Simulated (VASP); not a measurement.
# CaHg (Pm-3m) in VASP: single point with r2SCAN

Aim: the single point of CaHg with r2SCAN.

All numbers are computed with VASP 6.6.1; they aren't measurements. Logs are shortened: lines on timing, memory, paths and dates and some standing lists are left out, and cuts for length are marked.

### 1 The cell of the first run

Symmetry: Pm-3m, No. 221, cubic system. The conventional cell has a = 3.755 Å, b = 3.755 Å, c = 3.755 Å, α = 90.00°, β = 90.00°, γ = 90.00°. Within 4.3 Å of Ca (site symmetry m-3m) lie 8 Hg at 3.25 Å and 6 Ca at 3.75 Å. Hg (site symmetry m-3m) has 8 Ca at 3.25 Å and 6 Hg at 3.75 Å within 4.3 Å.

### 2 Single point, r2SCAN

File POSCAR:

```
CaHg
1.0
    3.7546550000      0.0000000000      0.0000000000
    0.0000000000      3.7546550000      0.0000000000
    0.0000000000      0.0000000000      3.7546550000
Ca Hg
1 1
Direct
    0.0000000000      0.0000000000      0.0000000000
    0.5000000000      0.5000000000      0.5000000000
```

File INCAR.step1:

```
SYSTEM = CaHg
ALGO = Normal
EDIFF = 1E-4
ENCUT = 520
GGA = PE
ISMEAR = 0
LASPH = .True.
LCHARG = .False.
LREAL = .False.
LWAVE = .True.
NBANDS = 18
NELM = 100
PREC = Accurate
SIGMA = 0.1
```

File INCAR.step2:

```
SYSTEM = CaHg
ALGO = Normal
EDIFF = 1E-7
ENCUT = 520
ISIF = 2
ISMEAR = 0
ISTART = 1
LASPH = .True.
LCHARG = .False.
LMIXTAU = .True.
LREAL = .False.
LWAVE = .False.
METAGGA = R2SCAN
NBANDS = 18
NELM = 100
PREC = Accurate
SIGMA = 0.1
```

File KPOINTS:

```
k-points
0
Gamma
  14 14 14
  0 0 0
```

Potentials or basis: VASP PAW PBE potentials, release 64 (Ca_sv, Hg).

The run is started by

```console
$ cat potpaw_PBE.64/Ca_sv/POTCAR potpaw_PBE.64/Hg/POTCAR > POTCAR
$ cp INCAR.step1 INCAR
$ mpirun -np 1 vasp_std > vasp.out
$ cp INCAR.step2 INCAR
$ mpirun -np 1 vasp_std > vasp.out
```

OUTCAR:

```text
SYSTEM = CaHg
   EDIFF = 1E-7
   ENCUT = 520
   ISIF = 2
   ISMEAR = 0
   ISTART = 1
   LASPH = .True.
   LREAL = .False.
   METAGGA = R2SCAN
   NELM = 100
   PREC = Accurate

 ion  position               nearest neighbor table
   1  0.000  0.000  0.000-   2 3.25   2 3.25   2 3.25   2 3.25   2 3.25   2 3.25   2 3.25   2 3.25

   2  0.500  0.500  0.500-   1 3.25   1 3.25   1 3.25   1 3.25   1 3.25   1 3.25   1 3.25   1 3.25

  LATTYP: Found a simple cubic cell.
 ALAT       =     3.7546550000

  Lattice vectors:

 A1 = (   3.7546550000,   0.0000000000,   0.0000000000)
 A2 = (   0.0000000000,   3.7546550000,   0.0000000000)
 A3 = (   0.0000000000,   0.0000000000,   3.7546550000)

Analysis of symmetry for initial positions (statically):
=====================================================================
 Subroutine PRICEL returns:
 Original cell was already a primitive cell.

 Routine SETGRP: Setting up the symmetry group for a
 simple cubic supercell.

 Subroutine GETGRP returns: Found 48 space group operations
 (whereof 48 operations were pure point group operations)
 out of a pool of 48 trial point group operations.

The static configuration has the point symmetry O_h .

Analysis of symmetry for dynamics (positions and initial velocities):
=====================================================================
 Subroutine PRICEL returns:
 Original cell was already a primitive cell.

 Routine SETGRP: Setting up the symmetry group for a
 simple cubic supercell.

 Subroutine GETGRP returns: Found 48 space group operations
 (whereof 48 operations were pure point group operations)
 out of a pool of 48 trial point group operations.

The dynamic configuration has the point symmetry O_h .

 Subroutine INISYM returns: Found 48 space group operations
 (whereof 48 operations are pure point group operations),
 and found     1 'primitive' translations

----------------------------------------------------------------------------------------

                                     Primitive cell

  volume of cell :      52.9310

  direct lattice vectors                    reciprocal lattice vectors
     3.754655000  0.000000000  0.000000000     0.266336055  0.000000000  0.000000000
     0.000000000  3.754655000  0.000000000     0.000000000  0.266336055  0.000000000
     0.000000000  0.000000000  3.754655000     0.000000000  0.000000000  0.266336055

  length of vectors
     3.754655000  3.754655000  3.754655000     0.266336055  0.266336055  0.266336055

  position of ions in fractional coordinates (direct lattice)
     0.000000000  0.000000000  0.000000000
     0.500000000  0.500000000  0.500000000

  ion indices of the primitive-cell ions
   primitive index   ion index
                 1           1
                 2           2

----------------------------------------------------------------------------------------

 KPOINTS: k-points

Automatic generation of k-mesh.
 Grid dimensions read from file:
 generate k-points for:   14   14   14

 Generating k-lattice:

  Cartesian coordinates                     Fractional coordinates (reciprocal lattice)
     0.019024004  0.000000000  0.000000000     0.071428571  0.000000000  0.000000000
     0.000000000  0.019024004  0.000000000     0.000000000  0.071428571  0.000000000
     0.000000000  0.000000000  0.019024004     0.000000000  0.000000000  0.071428571

  Length of vectors
     0.019024004  0.019024004  0.019024004

  Shift w.r.t. Gamma in fractional coordinates (k-lattice)
     0.000000000  0.000000000  0.000000000

 Subroutine IBZKPT returns following result:
 ===========================================

 Found    120 irreducible k-points:

 Following reciprocal coordinates:
            Coordinates               Weight
  0.000000  0.000000  0.000000      1.000000
  0.071429  0.000000  0.000000      6.000000
  0.142857  0.000000  0.000000      6.000000
  0.214286  0.000000  0.000000      6.000000
  0.285714  0.000000  0.000000      6.000000
  0.357143  0.000000  0.000000      6.000000
[... 16 lines left out ...]
  0.285714  0.214286  0.000000     24.000000
  0.357143  0.214286  0.000000     24.000000
 [... further k-points ...]
   k-points           NKPTS =    120   k-points in BZ     NKDIM =    120   number of bands    NBANDS=     18
   number of dos      NEDOS =    301   number of ions     NIONS =      2
   total plane-waves  NPLWV =  21952
   dimension x,y,z NGX =    28 NGY =   28 NGZ =   28
   dimension x,y,z NGXF=    56 NGYF=   56 NGZF=   56
   ions per type =               1   1
   NGX,Y,Z   is equivalent  to a cutoff of  12.40, 12.40, 12.40 a.u.
   NGXF,Y,Z  is equivalent  to a cutoff of  24.80, 24.80, 24.80 a.u.
 SYSTEM =  CaHg
   PREC   = accura    normal or accurate (medium, high low for compatibility)
   ISTART =      1    job   : 0-new  1-cont  2-samecut
   ICHARG =      0    charge: 1-file 2-atom 10-const
   ISPIN  =      1    spin polarized calculation?
   LNONCOLLINEAR =      F non collinear calculations
   LSORBIT =      F    spin-orbit coupling
   LASPH  =      T    aspherical Exc in radial PAW
   ENCUT  =  520.0 eV  38.22 Ry    6.18 a.u.   6.98  6.98  6.98*2*pi/ulx,y,z
   NELM   =    100;   NELMIN=  2; NELMDL=  0     # of ELM steps
   EDIFF  = 0.1E-06   stopping-criterion for ELM
   LREAL  =      F    real-space projection
   EDIFFG = 0.1E-05   stopping-criterion for IOM
   NSW    =      0    number of steps for IOM
   IBRION =     -1    ionic relax: 0-MD 1-quasi-New 2-CG
   NFREE  =      0    steps in history (QN), initial steepest desc. (CG)
   ISIF   =      2    stress and relaxation
   ISYM   =      2    0-nonsym 1-usesym 2-fastsym
   POTIM  = 0.5000    time-step for ionic-motion
   TEBEG  =    0.0;   TEEND  =   0.0 temperature during run
   PSTRESS=    0.0 pullay stress
   NELECT =      22.0000    total number of electrons
   NUPDOWN=      -1.0000    fix difference up-down
   EMIN   =  10.00;   EMAX   =-10.00  energy-range for DOS
   EFERMI =   0.00;   METHOD = LEGACY
   ISMEAR =     0;   SIGMA  =   0.10  broadening in eV -4-tet -1-fermi 0-gaus
   EFERMI_NEDOS =   21; number of points for ismear=-14 and -15
   IALGO  =     38    algorithm
   IMIX   =      4    mixing-type and parameters
     AMIX     =   0.40;   BMIX     =  1.00
     AMIX_MAG =   1.60;   BMIX_MAG =  1.00
  volume/ion in A,a.u.               =      26.47       178.60
  Fermi-wavevector in a.u.,A,eV,Ry     =   1.221741  2.308755 20.308739  1.492650
  Thomas-Fermi vector in A             =   2.356912
   LORBIT       =      0    0 simple, 1 ext, 2 COOP (PROOUT), +10 PAW based schemes
   METAGGA = R2SCAN    functional components
   LHFCALC =     F    Hartree Fock is set to
   AEXX    =    0.0000 exact exchange contribution
   IVDW    =     0    specifies the selected vdW correction
   LEPSILON=     F    determine dielectric tensor
   LRPA    =     F    only Hartree local field effects (RPA)
 non-spin polarized calculation
 Gauss-broadening in eV      SIGMA  =   0.10
  energy-cutoff  :      520.00
  volume of cell :       52.93
 maximum number of plane-waves:      1452
 NGX is ok and might be reduce to    28
   NGX = 13   NGY = 13   NGZ = 13

 number of electron      22.0000000 magnetization

 Free energy of the ion-electron system (eV)
  ---------------------------------------------------
  ext. energy  EPLUGINS =         0.00000000
  ---------------------------------------------------
  free energy    TOTEN  =       -57.59801500 eV

  energy without entropy =      -57.59105202  energy(sigma->0) =      -57.59453351

 E-fermi :   3.2582     XC(G=0): -10.4368

 val. band max:        3.2457454098   @ k =   0.2857   0.2857   0.0000
 cond. band min:       3.2790953205   @ k =   0.4286   0.3571   0.2857
 fundamental gap:      0.0333499106
 Fermi energy:         3.2582090846

 k-point     1 :       0.0000    0.0000    0.0000
  band No.  band energies     occupation
      1     -39.8978      2.00000
      2     -19.9872      2.00000
      3     -19.9872      2.00000
      4     -19.9872      2.00000
      5      -4.6312      2.00000
      6      -4.6312      2.00000
[... 10 lines left out ...]
     17       8.0581      0.00000
     18       8.0581      0.00000

 k-point     2 :       0.0714    0.0000    0.0000
  band No.  band energies     occupation
      1     -39.8974      2.00000
      2     -19.9938      2.00000
      3     -19.9868      2.00000
      4     -19.9868      2.00000
      5      -4.6267      2.00000
      6      -4.6116      2.00000
[... 10 lines left out ...]
     17       8.6242      0.00000
     18       8.6242      0.00000

 k-point     3 :       0.1429    0.0000    0.0000
  band No.  band energies     occupation
      1     -39.8963      2.00000
      2     -20.0121      2.00000
      3     -19.9855      2.00000
      4     -19.9855      2.00000
      5      -4.6141      2.00000
      6      -4.5673      2.00000
[... 10 lines left out ...]
     17       9.3111      0.00000
     18       9.3111      0.00000

 k-point     4 :       0.2143    0.0000    0.0000
  band No.  band energies     occupation
      1     -39.8945      2.00000
      2     -20.0384      2.00000
      3     -19.9837      2.00000
      4     -19.9837      2.00000
      5      -4.5958      2.00000
      6      -4.5115      2.00000
[... 375 lines left out ...]
      4     -19.9795      2.00000
      5      -4.5380      2.00000
      6      -4.3419      2.00000
[... 10 lines left out ...]
     17       8.8483      0.00000
     18      10.8946      0.00000

 k-point    23 :       0.2857    0.2143    0.0000
  band No.  band energies     occupation
      1     -39.8895      2.00000
      2     -20.0605      2.00000
      3     -20.0286      2.00000
      4     -19.9771      2.00000
      5      -4.5198      2.00000
      6      -4.3324      2.00000
[... 10 lines left out ...]
     17       9.0923      0.00000
     18      11.3939      0.00000

 k-point    24 :       0.3571    0.2143    0.0000
  band No.  band energies     occupation
      1     -39.8879      2.00000
      2     -20.0850      2.00000
      3     -20.0258      2.00000
      4     -19.9749      2.00000
      5      -4.5047      2.00000
      6      -4.3723      2.00000
[... 10 lines left out ...]
     17       9.4563      0.00000
     18      11.9292      0.00000

 [... further k-points ...]
[... 5 lines left out ...]
  --------------------------------------------------------------------------------------
  -------------------------------------------------------------------------------------
  Total        0.0758358      0.0758358      0.0758358     -0.0000000     -0.0000000     -0.0000000
  in kB        2.2954873      2.2954873      2.2954873     -0.0000000     -0.0000000     -0.0000000
  external PRESSURE =       2.2954873 kB  Pullay stress =       0.0000000 kB

 VOLUME and BASIS-vectors are now :
 -----------------------------------------------------------------------------
  energy-cutoff  :      520.00
  volume of cell :       52.93
      direct lattice vectors                 reciprocal lattice vectors
     3.754655000  0.000000000  0.000000000     0.266336055  0.000000000  0.000000000
     0.000000000  3.754655000  0.000000000     0.000000000  0.266336055  0.000000000
     0.000000000  0.000000000  3.754655000     0.000000000  0.000000000  0.266336055

 POSITION                                       TOTAL-FORCE (eV/Angst)
 -----------------------------------------------------------------------------------
      0.00000      0.00000      0.00000         0.000000      0.000000      0.000000
      1.87733      1.87733      1.87733         0.000000      0.000000      0.000000
 -----------------------------------------------------------------------------------
    total drift:                                0.000000      0.000000      0.000000

  FREE ENERGIE OF THE ION-ELECTRON SYSTEM (eV)
  ---------------------------------------------------
  free  energy   TOTEN  =       -57.5980150030 eV

  energy  without entropy=      -57.5910520177  energy(sigma->0) =      -57.59453351
```

It took 4.8 min on 1 thread of Intel Xeon Platinum 8259CL at 2.50GHz (Skylake/Cascade Lake), shared host; peak memory 0.26 GiB.

What came out:

| Property | Result |
| --- | --- |
| Free energy | -57.5980 eV |
| Pressure | 0.2 GPa |
| Band gap on the k mesh | zero (bands 11 and 12 overlap by 2.83 eV) |

Levels at points of the mesh, in eV from the Fermi level:
```csv
k point,band 9,band 10,band 11,band 12,band 13,band 14
"(0.00, 0.00, 0.00)",-7.37,-7.37,2.09,2.09,4.68,4.68
"(0.50, 0.00, 0.00)",-7.33,-5.19,-2.82,2.06,2.54,2.54
"(0.50, 0.50, 0.00)",-7.05,-4.14,-0.52,-0.52,2.04,4.10
"(0.50, 0.50, 0.50)",-7.03,-1.89,-0.75,-0.75,-0.75,5.47
```

Caveat: the PAW data sets were made with another functional, which shifts forces and pressure a little; spin-orbit coupling is left out, which moves the levels of the heavy elements.

The gap in the log of VASP goes by the Fermi energy; the results here count the filled bands.